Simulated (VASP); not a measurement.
# RbTeO3 (Pm-3m) in VASP: further runs

The runs below take RbTeO3 through single point, relaxation of cell and atoms, with PBEsol.

Everything below comes from runs of VASP 6.6.1. Logs are shortened: lines on timing, memory, paths and dates and some standing lists are left out, and cuts for length are marked.

### 1 The cell of the first run

Symmetry: Pm-3m, No. 221, cubic system. The conventional cell has a = 4.122 Å, b = 4.122 Å, c = 4.122 Å, α = 90.00°, β = 90.00°, γ = 90.00°. Rb (site symmetry m-3m) has 12 O at 2.91 Å and 8 Te at 3.57 Å within 3.8 Å. Te (site symmetry m-3m) has 6 O at 2.06 Å within 2.7 Å. Within 2.7 Å of O (site symmetry 4/mmm) lie 2 Te at 2.06 Å.

### 2 Single point, PBEsol

Input file INCAR:

```
SYSTEM = RbTeO3
PREC = Accurate ; ENCUT = 520
EDIFF = 1E-6 ; ISMEAR = -1
SIGMA = 0.05 ; LREAL = .FALSE.
LASPH = .TRUE. ; NELM = 100
ALGO = Normal ; ISIF = 2
LWAVE = .FALSE. ; LCHARG = .FALSE.
GGA = PS ; NBANDS = 24
```

Input file KPOINTS:

```
Automatic mesh
0
G
  6 6 6
  0 0 0
```

Input file POSCAR:

```
RbTeO3
1.0
    4.1223697169      0.0000000000      0.0000000000
    0.0000000000      4.1223697169      0.0000000000
    0.0000000000      0.0000000000      4.1223697169
Rb Te O
1 1 3
Direct
    0.0000000000      0.0000000000      0.0000000000
    0.5000000000      0.5000000000      0.5000000000
    0.5000000000      0.5000000000      0.0000000000
    0.5000000000      0.0000000000      0.5000000000
    0.0000000000      0.5000000000      0.5000000000
```

Potentials or basis: VASP PAW PBE potentials, release 64 (Rb_sv, Te, O).

On the command line:

```sh
$ cat potpaw_PBE.64/Rb_sv/POTCAR potpaw_PBE.64/Te/POTCAR potpaw_PBE.64/O/POTCAR > POTCAR
$ mpirun -np 1 vasp_std > vasp.out
```

OUTCAR:

```text
SYSTEM = RbTeO3
   PREC = Accurate
   ENCUT = 520
   EDIFF = 1E-6
   ISMEAR = -1
   LREAL = .FALSE.
   LASPH = .TRUE.
   NELM = 100
   ISIF = 2
   GGA = PS

 ion  position               nearest neighbor table
   1  0.000  0.000  0.000-   3 2.91   4 2.91   5 2.91   4 2.91   5 2.91   3 2.91   5 2.91   5 2.91
                             3 2.91   4 2.91   4 2.91   3 2.91   2 3.57   2 3.57   2 3.57   2 3.57
   2  0.500  0.500  0.500-   3 2.06   4 2.06   5 2.06   3 2.06   4 2.06   5 2.06   1 3.57   1 3.57
                             1 3.57   1 3.57   1 3.57   1 3.57   1 3.57   1 3.57
   3  0.500  0.500  0.000-   2 2.06   2 2.06   1 2.91   1 2.91   1 2.91   1 2.91
   4  0.500  0.000  0.500-   2 2.06   2 2.06   1 2.91   1 2.91   1 2.91   1 2.91
   5  0.000  0.500  0.500-   2 2.06   2 2.06   1 2.91   1 2.91   1 2.91   1 2.91

  LATTYP: Found a simple cubic cell.
 ALAT       =     4.1223697169

  Lattice vectors:

 A1 = (   4.1223697169,   0.0000000000,   0.0000000000)
 A2 = (   0.0000000000,   4.1223697169,   0.0000000000)
 A3 = (   0.0000000000,   0.0000000000,   4.1223697169)

Analysis of symmetry for initial positions (statically):
=====================================================================
 Subroutine PRICEL returns:
 Original cell was already a primitive cell.

 Routine SETGRP: Setting up the symmetry group for a
 simple cubic supercell.

 Subroutine GETGRP returns: Found 48 space group operations
 (whereof 48 operations were pure point group operations)
 out of a pool of 48 trial point group operations.

The static configuration has the point symmetry O_h .

Analysis of symmetry for dynamics (positions and initial velocities):
=====================================================================
 Subroutine PRICEL returns:
 Original cell was already a primitive cell.

 Routine SETGRP: Setting up the symmetry group for a
 simple cubic supercell.

 Subroutine GETGRP returns: Found 48 space group operations
 (whereof 48 operations were pure point group operations)
 out of a pool of 48 trial point group operations.

The dynamic configuration has the point symmetry O_h .

 Subroutine INISYM returns: Found 48 space group operations
 (whereof 48 operations are pure point group operations),
 and found     1 'primitive' translations

----------------------------------------------------------------------------------------

                                     Primitive cell

  volume of cell :      70.0553

  direct lattice vectors                    reciprocal lattice vectors
     4.122369717  0.000000000  0.000000000     0.242578922  0.000000000  0.000000000
     0.000000000  4.122369717  0.000000000     0.000000000  0.242578922  0.000000000
     0.000000000  0.000000000  4.122369717     0.000000000  0.000000000  0.242578922

  length of vectors
     4.122369717  4.122369717  4.122369717     0.242578922  0.242578922  0.242578922

  position of ions in fractional coordinates (direct lattice)
     0.000000000  0.000000000  0.000000000
     0.500000000  0.500000000  0.500000000
     0.500000000  0.500000000  0.000000000
     0.500000000  0.000000000  0.500000000
     0.000000000  0.500000000  0.500000000

  ion indices of the primitive-cell ions
   primitive index   ion index
                 1           1
                 2           2
                 3           3
                 4           4
                 5           5

----------------------------------------------------------------------------------------

 KPOINTS: Automatic mesh

Automatic generation of k-mesh.
 Grid dimensions read from file:
 generate k-points for:    6    6    6

 Generating k-lattice:

  Cartesian coordinates                     Fractional coordinates (reciprocal lattice)
     0.040429820  0.000000000  0.000000000     0.166666667  0.000000000  0.000000000
     0.000000000  0.040429820  0.000000000     0.000000000  0.166666667  0.000000000
     0.000000000  0.000000000  0.040429820     0.000000000  0.000000000  0.166666667

  Length of vectors
     0.040429820  0.040429820  0.040429820

  Shift w.r.t. Gamma in fractional coordinates (k-lattice)
     0.000000000  0.000000000  0.000000000

 Subroutine IBZKPT returns following result:
 ===========================================

 Found     20 irreducible k-points:

 Following reciprocal coordinates:
            Coordinates               Weight
  0.000000  0.000000  0.000000      1.000000
  0.166667  0.000000  0.000000      6.000000
  0.333333  0.000000  0.000000      6.000000
  0.500000  0.000000  0.000000      3.000000
  0.166667  0.166667  0.000000     12.000000
  0.333333  0.166667  0.000000     24.000000
[... 12 lines left out ...]
  0.500000  0.500000  0.333333      6.000000
  0.500000  0.500000  0.500000      1.000000
   k-points           NKPTS =     20   k-points in BZ     NKDIM =     20   number of bands    NBANDS=     24
   number of dos      NEDOS =    301   number of ions     NIONS =      5
   total plane-waves  NPLWV =  32768
   dimension x,y,z NGX =    32 NGY =   32 NGZ =   32
   dimension x,y,z NGXF=    64 NGYF=   64 NGZF=   64
   ions per type =               1   1   3
   NGX,Y,Z   is equivalent  to a cutoff of  12.90, 12.90, 12.90 a.u.
   NGXF,Y,Z  is equivalent  to a cutoff of  25.81, 25.81, 25.81 a.u.
 SYSTEM =  RbTeO3
   PREC   = accura    normal or accurate (medium, high low for compatibility)
   ISTART =      0    job   : 0-new  1-cont  2-samecut
   ICHARG =      2    charge: 1-file 2-atom 10-const
   ISPIN  =      1    spin polarized calculation?
   LNONCOLLINEAR =      F non collinear calculations
   LSORBIT =      F    spin-orbit coupling
   LASPH  =      T    aspherical Exc in radial PAW
   ENCUT  =  520.0 eV  38.22 Ry    6.18 a.u.   7.66  7.66  7.66*2*pi/ulx,y,z
   NELM   =    100;   NELMIN=  2; NELMDL= -5     # of ELM steps
   EDIFF  = 0.1E-05   stopping-criterion for ELM
   LREAL  =      F    real-space projection
[... 7 lines left out ...]
   TEBEG  =    0.0;   TEEND  =   0.0 temperature during run
   PSTRESS=    0.0 pullay stress
   NELECT =      33.0000    total number of electrons
   NUPDOWN=      -1.0000    fix difference up-down
   EMIN   =  10.00;   EMAX   =-10.00  energy-range for DOS
   EFERMI =   0.00;   METHOD = LEGACY
   ISMEAR =    -1;   SIGMA  =   0.05  broadening in eV -4-tet -1-fermi 0-gaus
   EFERMI_NEDOS =   21; number of points for ismear=-14 and -15
   IALGO  =     38    algorithm
   IMIX   =      4    mixing-type and parameters
     AMIX     =   0.40;   BMIX     =  1.00
     AMIX_MAG =   1.60;   BMIX_MAG =  1.00
  volume/ion in A,a.u.               =      14.01        94.55
  Fermi-wavevector in a.u.,A,eV,Ry     =   1.273794  2.407122 22.076149  1.622551
  Thomas-Fermi vector in A             =   2.406598
   LORBIT       =      0    0 simple, 1 ext, 2 COOP (PROOUT), +10 PAW based schemes
   GGA     = PS    functional components
   LHFCALC =     F    Hartree Fock is set to
   AEXX    =    0.0000 exact exchange contribution
   IVDW    =     0    specifies the selected vdW correction
   LEPSILON=     F    determine dielectric tensor
   LRPA    =     F    only Hartree local field effects (RPA)
 non-spin polarized calculation
  energy-cutoff  :      520.00
  volume of cell :       70.06
 maximum number of plane-waves:      1924
 NGX is ok and might be reduce to    32
   NGX = 15   NGY = 15   NGZ = 15

 number of electron      33.0000018 magnetization

 Free energy of the ion-electron system (eV)
  ---------------------------------------------------
  ext. energy  EPLUGINS =         0.00000000
  ---------------------------------------------------
  free energy    TOTEN  =       -26.48429155 eV

  energy without entropy =      -26.47252024  energy(sigma->0) =      -26.47840589

 E-fermi :   4.4854     XC(G=0): -10.8298

 val. band max:        4.4559477331   @ k =   0.5000   0.0000   0.0000
 cond. band min:       4.6885618353   @ k =   0.5000   0.1667   0.0000
 fundamental gap:      0.2326141022
 Fermi energy:         4.4854359367

 k-point     1 :       0.0000    0.0000    0.0000
  band No.  band energies     occupation
      1     -20.0558      2.00000
      2     -15.4204      2.00000
      3     -12.5944      2.00000
      4     -12.5944      2.00000
      5      -4.6850      2.00000
      6      -4.6850      2.00000
[... 16 lines left out ...]
     23      12.4606      0.00000
     24      13.3449      0.00000

 k-point     2 :       0.1667    0.0000    0.0000
  band No.  band energies     occupation
      1     -20.0382      2.00000
      2     -15.3360      2.00000
      3     -12.8016      2.00000
      4     -12.5895      2.00000
      5      -4.6475      2.00000
      6      -4.5846      2.00000
[... 16 lines left out ...]
     23      12.6404      0.00000
     24      12.6680      0.00000

 k-point     3 :       0.3333    0.0000    0.0000
  band No.  band energies     occupation
      1     -20.0026      2.00000
      2     -15.1189      2.00000
      3     -13.2543      2.00000
      4     -12.5799      2.00000
      5      -4.9069      2.00000
      6      -4.3390      2.00000
[... 16 lines left out ...]
     23      13.2815      0.00000
     24      13.3518      0.00000

 k-point     4 :       0.5000    0.0000    0.0000
  band No.  band energies     occupation
      1     -19.9846      2.00000
      2     -14.9659      2.00000
      3     -13.5208      2.00000
      4     -12.5749      2.00000
      5      -5.1414      2.00000
      6      -4.1733      2.00000
[... 16 lines left out ...]
     23      14.0810      0.00000
     24      14.5908      0.00000

 k-point     5 :       0.1667    0.1667    0.0000
  band No.  band energies     occupation
      1     -20.0224      2.00000
      2     -15.2432      2.00000
      3     -12.8797      2.00000
      4     -12.6986      2.00000
      5      -5.1098      2.00000
      6      -4.4938      2.00000
[... 16 lines left out ...]
     23      12.3662      0.00000
     24      12.9373      0.00000

 k-point     6 :       0.3333    0.1667    0.0000
  band No.  band energies     occupation
      1     -19.9905      2.00000
      2     -15.0034      2.00000
      3     -13.2714      2.00000
      4     -12.7316      2.00000
      5      -5.7949      2.00000
      6      -4.3573      2.00000
[... 16 lines left out ...]
     23      13.3873      0.00000
     24      13.4892      0.00000
[... 271 lines left out ...]
 k-point    17 :       0.3333    0.3333    0.3333
  band No.  band energies     occupation
      1     -19.9396      2.00000
      2     -14.2777      2.00000
      3     -13.3299      2.00000
      4     -13.3299      2.00000
      5      -8.3737      2.00000
      6      -4.5719      2.00000
[... 16 lines left out ...]
     23      14.3338      0.00000
     24      14.9280      0.00000

 k-point    18 :       0.5000    0.3333    0.3333
  band No.  band energies     occupation
      1     -19.9307      2.00000
      2     -14.0133      2.00000
      3     -13.5467      2.00000
      4     -13.3165      2.00000
      5      -8.7549      2.00000
      6      -4.6299      2.00000
[... 16 lines left out ...]
     23      14.7327      0.00000
     24      14.8244      0.00000

 k-point    19 :       0.5000    0.5000    0.3333
  band No.  band energies     occupation
      1     -19.9231      2.00000
      2     -13.6864      2.00000
      3     -13.5397      2.00000
      4     -13.5397      2.00000
      5      -9.1796      2.00000
      6      -4.6821      2.00000
[... 16 lines left out ...]
     23      14.3497      0.00000
     24      14.6260      0.00000

 k-point    20 :       0.5000    0.5000    0.5000
  band No.  band energies     occupation
      1     -19.9163      2.00000
      2     -13.5247      2.00000
      3     -13.5247      2.00000
      4     -13.5247      2.00000
      5      -9.6787      2.00000
      6      -4.7690      2.00000
[... 16 lines left out ...]
     23      14.2508      0.00000
     24      14.5365      0.00000

------------------------ aborting loop because EDIFF is reached ----------------------------------------

  FORCE on cell =-STRESS in cart. coord.  units (eV):
  Direction    XX          YY          ZZ          XY          YZ          ZX
  --------------------------------------------------------------------------------------
  -------------------------------------------------------------------------------------
  Total       -0.0452338     -0.0452338     -0.0452338     -0.0000000      0.0000000      0.0000000
  in kB       -1.0345059     -1.0345059     -1.0345059     -0.0000000      0.0000000      0.0000000
  external PRESSURE =      -1.0345059 kB  Pullay stress =       0.0000000 kB

 VOLUME and BASIS-vectors are now :
 -----------------------------------------------------------------------------
  energy-cutoff  :      520.00
  volume of cell :       70.06
      direct lattice vectors                 reciprocal lattice vectors
     4.122369717  0.000000000  0.000000000     0.242578922  0.000000000  0.000000000
     0.000000000  4.122369717  0.000000000     0.000000000  0.242578922  0.000000000
     0.000000000  0.000000000  4.122369717     0.000000000  0.000000000  0.242578922

 POSITION                                       TOTAL-FORCE (eV/Angst)
 -----------------------------------------------------------------------------------
      0.00000      0.00000      0.00000         0.000000      0.000000      0.000000
      2.06118      2.06118      2.06118         0.000000      0.000000      0.000000
      2.06118      2.06118      0.00000         0.000000      0.000000      0.000000
      2.06118      0.00000      2.06118         0.000000      0.000000      0.000000
      0.00000      2.06118      2.06118         0.000000      0.000000      0.000000
 -----------------------------------------------------------------------------------
    total drift:                                0.000000     -0.000000     -0.000000

  FREE ENERGIE OF THE ION-ELECTRON SYSTEM (eV)
  ---------------------------------------------------
  free  energy   TOTEN  =       -26.4842915458 eV

  energy  without entropy=      -26.4725202380  energy(sigma->0) =      -26.47840589
```

Run time: 14 s. Hardware: 1 thread of Intel Xeon Platinum 8559C (Emerald Rapids), shared host; peak memory 0.19 GiB.

What came out:

```
Free energy            : -26.4843 eV
Pressure               : -0.1 GPa
Band gap on the k mesh : zero (an odd number of electrons rules out a gap without spin polarisation)
```

Levels at points of the mesh, in eV from the Fermi level:
| k point | band 13 | band 14 | band 15 | band 16 | band 17 | band 18 | band 19 | band 20 |
| --- | --- | --- | --- | --- | --- | --- | --- | --- |
| (0.00, 0.00, 0.00) | -2.03 | -2.03 | -1.78 | -1.78 | -1.78 | 6.49 | 6.70 | 6.70 |
| (0.50, 0.00, 0.00) | -2.20 | -2.20 | -2.20 | -2.20 | -0.03 | 4.66 | 7.60 | 7.60 |
| (0.50, 0.50, 0.00) | -2.66 | -2.50 | -2.50 | -1.07 | 2.14 | 3.50 | 3.50 | 6.86 |
| (0.50, 0.50, 0.50) | -2.90 | -1.03 | -1.03 | -1.03 | 2.03 | 2.03 | 2.03 | 4.12 |

Caveat: the PAW data sets were made with another functional, which shifts forces and pressure a little; spin-orbit coupling is left out, which moves the levels of the heavy elements; an odd number of electrons without spin polarisation forces a metal; a magnetic or distorted state may lie lower.

### 3 Relaxation of cell and atoms, PBEsol

This run uses another cell than the first one, of 14.53 Å³/atom.

Input file INCAR:

```
SYSTEM = RbTeO3
PREC = Accurate
ENCUT = 600
EDIFF = 1E-7
ISMEAR = -1
SIGMA = 0.05
LREAL = .False.
LASPH = .True.
NELM = 80
ALGO = Normal
ISIF = 3
LWAVE = .False.
LCHARG = .False.
GGA = PS
IBRION = 2
NSW = 60
EDIFFG = -0.03
```

Input file KPOINTS:

```
Automatic mesh
0
Gamma
  6 6 6
  0 0 0
```

POSCAR: that of step 2 with these lines changed.

```diff
@@ -2,5 +2,5 @@
 1.0
-    4.1223697169      0.0000000000      0.0000000000
-    0.0000000000      4.1223697169      0.0000000000
-    0.0000000000      0.0000000000      4.1223697169
+    4.1723440000      0.0000000000      0.0000000000
+    0.0000000000      4.1723440000      0.0000000000
+    0.0000000000      0.0000000000      4.1723440000
 Rb Te O
```

Potentials or basis: VASP PAW PBE potentials, release 64 (Rb_sv, Te, O).

On the command line:

```sh
$ cat potpaw_PBE.64/Rb_sv/POTCAR potpaw_PBE.64/Te/POTCAR potpaw_PBE.64/O/POTCAR > POTCAR
$ mpirun -np 1 vasp_std > vasp.out
```

It took 54 s on 1 thread of Intel Xeon Platinum 8559C (Emerald Rapids), shared host; peak memory 0.23 GiB.

The run converged. Its results:

* Free energy: -26.4958 eV
* Relaxed volume: 13.99 Å³/atom
* Relaxed cell: a = 4.120 Å, b = 4.120 Å, c = 4.120 Å, α = 90.00°, β = 90.00°, γ = 90.00°
* Space group after relaxing (to 0.1 Å): Pm-3m (No. 221)
* Energy gained by relaxing: 8.3 meV/atom
* Ionic steps: 3
* Pressure after relaxing: 0.0 GPa
* Band gap on the k mesh: zero (an odd number of electrons rules out a gap without spin polarisation)

The path:
```tsv
step	energy change (eV)	largest force (eV/Å)	pressure (GPa)	volume (Å³)
1	0.0000	0.0000	-4.74	72.63
2	-0.0226	0.0000	3.65	68.21
3	-0.0416	0.0000	-0.01	69.93
```

Final structure:
```xyz
5
Lattice="4.1199 0.0000 0.0000 0.0000 4.1199 0.0000 0.0000 0.0000 4.1199" Properties=species:S:1:pos:R:3 pbc="T T T"
Rb    0.0000    0.0000    0.0000
Te    2.0600    2.0600    2.0600
O     2.0600    2.0600    0.0000
O     2.0600    0.0000    2.0600
O     0.0000    2.0600    2.0600
```

Levels at points of the mesh, in eV from the Fermi level:
| k point | band 13 | band 14 | band 15 | band 16 | band 17 | band 18 | band 19 | band 20 |
| --- | --- | --- | --- | --- | --- | --- | --- | --- |
| (0.00, 0.00, 0.00) | -2.05 | -2.05 | -1.79 | -1.79 | -1.79 | 6.49 | 6.69 | 6.69 |
| (0.50, 0.00, 0.00) | -2.22 | -2.22 | -2.22 | -2.22 | -0.03 | 4.67 | 7.60 | 7.60 |
| (0.50, 0.50, 0.00) | -2.68 | -2.52 | -2.52 | -1.08 | 2.15 | 3.50 | 3.50 | 6.86 |
| (0.50, 0.50, 0.50) | -2.91 | -1.05 | -1.05 | -1.05 | 2.03 | 2.03 | 2.03 | 4.13 |

Caveat: the PAW data sets were made with another functional, which shifts forces and pressure a little; spin-orbit coupling is left out, which moves the levels of the heavy elements; an odd number of electrons without spin polarisation forces a metal; a magnetic or distorted state may lie lower.

The gap in the log of VASP goes by the Fermi energy; the results here count the filled bands.